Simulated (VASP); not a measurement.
# Li2Ca (Fd-3m) in VASP: a series of runs, part 2 of 2

VASP 6.6.1. Earlier steps stand in the parts before.

### Step 5. Single point, r2SCAN (29.33 Å³/atom)

This run uses another cell than the first one, of 29.33 Å³/atom.

The input, POSCAR:

```
Li2Ca
1.0
    0.0000000000      4.4478677347      4.4478677347
    4.4478677347      0.0000000000      4.4478677347
    4.4478677347      4.4478677347      0.0000000000
Li Ca
4 2
Direct
    0.1250000000      0.1250000000      0.1250000000
    0.6250000000      0.1250000000      0.1250000000
    0.1250000000      0.1250000000      0.6250000000
    0.1250000000      0.6250000000      0.1250000000
    0.5000000000      0.5000000000      0.5000000000
    0.7500000000      0.7500000000      0.7500000000
```

The input, INCAR.step1:

```
ALGO = Normal
EDIFF = 1E-4
ENCUT = 520
GGA = PE
ISMEAR = 0
LASPH = T
LCHARG = F
LREAL = F
LWAVE = T
NBANDS = 25
NELM = 60
PREC = Accurate
SIGMA = 0.1
```

The input, INCAR.step2:

```
ALGO = Normal
EDIFF = 1E-7
ENCUT = 520
ISIF = 2
ISMEAR = 0
ISTART = 1
LASPH = T
LCHARG = T
LELF = T
LMIXTAU = T
LREAL = F
LVHAR = T
LWAVE = F
METAGGA = R2SCAN
NBANDS = 25
NELM = 60
PREC = Accurate
SIGMA = 0.1
```

The input, KPOINTS:

```
k-points
0
Gamma
  8 8 8
```

Run with:

```
$ cat potpaw_PBE.64/Li_sv/POTCAR potpaw_PBE.64/Ca_sv/POTCAR > POTCAR
$ cp INCAR.step1 INCAR
$ mpirun -np 1 vasp_std > vasp.out
$ cp INCAR.step2 INCAR
$ mpirun -np 1 vasp_std > vasp.out
```

Wall time 23 min (1 thread of Intel Xeon Platinum 8375C at 2.90GHz (Ice Lake), shared host); peak memory 0.43 GiB.

Results (log left out):

* Free energy: -23.7317 eV
* Band gap on the k mesh: zero (bands 16 and 17 overlap by 0.77 eV)

Levels at points of the mesh, in eV from the Fermi level:
| k point | band 13 | band 14 | band 15 | band 16 | band 17 | band 18 | band 19 | band 20 |
| --- | --- | --- | --- | --- | --- | --- | --- | --- |
| (0.00, 0.00, 0.00) | -4.03 | 0.20 | 0.20 | 0.20 | 0.54 | 0.62 | 0.62 | 0.95 |
| (0.50, 0.00, 0.00) | -2.82 | -2.44 | 0.18 | 0.18 | 0.39 | 0.44 | 0.44 | 1.04 |
| (0.50, 0.50, 0.00) | -2.19 | -2.19 | -0.76 | -0.76 | -0.41 | -0.41 | 1.89 | 1.89 |

Caveat: the cutoff is under 1.25 times the usual one of these potentials, so pressure, stress and relaxed cells hold a basis-set (Pulay) error; the PAW data sets were made with another functional, which shifts forces and pressure a little.

### Step 6. Single point, r2SCAN (30.19 Å³/atom)

This run uses another cell than the first one, of 30.19 Å³/atom.

POSCAR: that of step 5 with these lines changed.

```diff
@@ -2,5 +2,5 @@
 1.0
-    0.0000000000      4.4478677347      4.4478677347
-    4.4478677347      0.0000000000      4.4478677347
-    4.4478677347      4.4478677347      0.0000000000
+    0.0000000000      4.4906383175      4.4906383175
+    4.4906383175      0.0000000000      4.4906383175
+    4.4906383175      4.4906383175      0.0000000000
 Li Ca
```

The input, INCAR.step1:

```
ALGO     = Normal         # electronic algorithm
EDIFF    = 1E-4           # SCF threshold, eV
ENCUT    = 520            # plane-wave cutoff, eV
GGA      = PE             # functional
ISMEAR   = 0              # smearing method
LASPH    = True           # aspherical terms in the spheres
LCHARG   = False          # write CHGCAR
LREAL    = False          # projectors in reciprocal space
LWAVE    = True           # write WAVECAR
NBANDS   = 25             # bands
NELM     = 100            # most SCF steps
PREC     = Accurate       # precision mode
SIGMA    = 0.1            # smearing width, eV
```

The input, INCAR.step2:

```
ALGO     = Normal         # electronic algorithm
EDIFF    = 1E-6           # SCF threshold, eV
ENCUT    = 520            # plane-wave cutoff, eV
ISIF     = 2              # what is computed and relaxed
ISMEAR   = 0              # smearing method
ISTART   = 1            
LASPH    = True           # aspherical terms in the spheres
LCHARG   = False          # write CHGCAR
LMIXTAU  = True         
LREAL    = False          # projectors in reciprocal space
LWAVE    = False          # write WAVECAR
METAGGA  = R2SCAN         # meta-GGA
NBANDS   = 25             # bands
NELM     = 100            # most SCF steps
PREC     = Accurate       # precision mode
SIGMA    = 0.1            # smearing width, eV
```

KPOINTS is that of step 5.

Potentials or basis: VASP PAW PBE potentials, release 64 (Li_sv, Ca_sv).

Run with:

```
$ cat potpaw_PBE.64/Li_sv/POTCAR potpaw_PBE.64/Ca_sv/POTCAR > POTCAR
$ cp INCAR.step1 INCAR
$ mpirun -np 1 vasp_std > vasp.out
$ cp INCAR.step2 INCAR
$ mpirun -np 1 vasp_std > vasp.out
```

Run time: 21 min. Hardware: 1 thread of Intel Xeon Platinum 8375C at 2.90GHz (Ice Lake), shared host; peak memory 0.42 GiB.

The run converged. Its results:

```yaml
Free_energy: -23.7121 eV
Band_gap_on_the_k_mesh: zero (bands 16 and 17 overlap by 0.78 eV)
```

Levels at points of the mesh, in eV from the Fermi level:
| k point | band 14 | band 15 | band 16 | band 17 | band 18 | band 19 |
| --- | --- | --- | --- | --- | --- | --- |
| (0.00, 0.00, 0.00) | 0.20 | 0.20 | 0.20 | 0.53 | 0.64 | 0.64 |
| (0.50, 0.00, 0.00) | -2.41 | 0.19 | 0.19 | 0.38 | 0.42 | 0.42 |
| (0.50, 0.50, 0.00) | -2.17 | -0.75 | -0.75 | -0.42 | -0.42 | 1.87 |

Caveat: the cutoff is under 1.25 times the usual one of these potentials, so pressure, stress and relaxed cells hold a basis-set (Pulay) error; the PAW data sets were made with another functional, which shifts forces and pressure a little.

### Step 7. Single point, r2SCAN (31.32 Å³/atom)

This run uses another cell than the first one, of 31.32 Å³/atom.

POSCAR: that of step 6 with these lines changed.

```diff
@@ -2,5 +2,5 @@
 1.0
-    0.0000000000      4.4906383175      4.4906383175
-    4.4906383175      0.0000000000      4.4906383175
-    4.4906383175      4.4906383175      0.0000000000
+    0.0000000000      4.5464283490      4.5464283490
+    4.5464283490      0.0000000000      4.5464283490
+    4.5464283490      4.5464283490      0.0000000000
 Li Ca
```

The input, INCAR.step1:

```
SYSTEM = Li2Ca
ALGO = Normal
EDIFF = 1E-4
ENCUT = 520
GGA = PE
ISMEAR = 0
LASPH = .TRUE.
LCHARG = .FALSE.
LREAL = .FALSE.
LWAVE = .TRUE.
NBANDS = 25
NELM = 100
PREC = Accurate
SIGMA = 0.1
```

The input, INCAR.step2:

```
SYSTEM = Li2Ca
ALGO = Normal
EDIFF = 1E-6
ENCUT = 520
ISIF = 2
ISMEAR = 0
ISTART = 1
LASPH = .TRUE.
LCHARG = .FALSE.
LMIXTAU = .TRUE.
LREAL = .FALSE.
LWAVE = .FALSE.
METAGGA = R2SCAN
NBANDS = 25
NELM = 100
PREC = Accurate
SIGMA = 0.1
```

The input, KPOINTS:

```
k-points
0
G
  8 8 8
  0 0 0
```

Run with:

```
$ cat potpaw_PBE.64/Li_sv/POTCAR potpaw_PBE.64/Ca_sv/POTCAR > POTCAR
$ cp INCAR.step1 INCAR
$ mpirun -np 1 vasp_std > vasp.out
$ cp INCAR.step2 INCAR
$ mpirun -np 1 vasp_std > vasp.out
```

Run time: 14 min. Hardware: 1 thread of Intel Xeon Platinum 8375C at 2.90GHz (Ice Lake), shared host; peak memory 0.42 GiB.

It converged, with:

```
Free energy            : -23.6649 eV
Band gap on the k mesh : zero (bands 16 and 17 overlap by 0.79 eV)
```

Levels at points of the mesh, in eV from the Fermi level:
```
           k point  band 12  band 13  band 14  band 15  band 16  band 17  band 18  band 19  band 20  band 21
(0.00, 0.00, 0.00)   -24.24    -3.92     0.21     0.21     0.21     0.53     0.66     0.66     0.91     0.91
(0.50, 0.00, 0.00)   -24.23    -2.74    -2.38     0.20     0.20     0.38     0.41     0.41     0.99     1.46
(0.50, 0.50, 0.00)   -24.23    -2.14    -2.14    -0.73    -0.73    -0.42    -0.42     1.85     1.85     2.03
```

Caveat: the cutoff is under 1.25 times the usual one of these potentials, so pressure, stress and relaxed cells hold a basis-set (Pulay) error; the PAW data sets were made with another functional, which shifts forces and pressure a little.

### Step 8. Overview

| task | cell | cutoff (eV) | gap on the mesh (eV) |
| --- | --- | --- | --- |
| relaxation of cell and atoms | relaxed to 3 GPa from a = 6.170 Å, angles 60.0°, 6 atoms | 600 | none |
| single point | a = 6.229 Å, angles 60.0°, 6 atoms | 520 | none |
| single point | a = 6.262 Å, angles 60.0°, 6 atoms | 520 | none |
| single point | a = 6.290 Å, angles 60.0°, 6 atoms | 520 | none |
| single point | a = 6.351 Å, angles 60.0°, 6 atoms | 520 | none |
| single point | a = 6.430 Å, angles 60.0°, 6 atoms | 520 | none |

Alike in all rows: level r2SCAN; potentials or basis VASP PAW PBE potentials, release 64 (Li_sv, Ca_sv); no spin polarisation; k mesh 8 × 8 × 8; smearing gaussian 0.1 eV.

Caveats: the cutoff is under 1.25 times the usual one of these potentials, so pressure, stress and relaxed cells hold a basis-set (Pulay) error; the PAW data sets were made with another functional, which shifts forces and pressure a little; the cell is relaxed towards a set pressure, so the run minimises the enthalpy, not the energy (at least some runs).

Absolute energies hang on the potentials; compare differences alone.
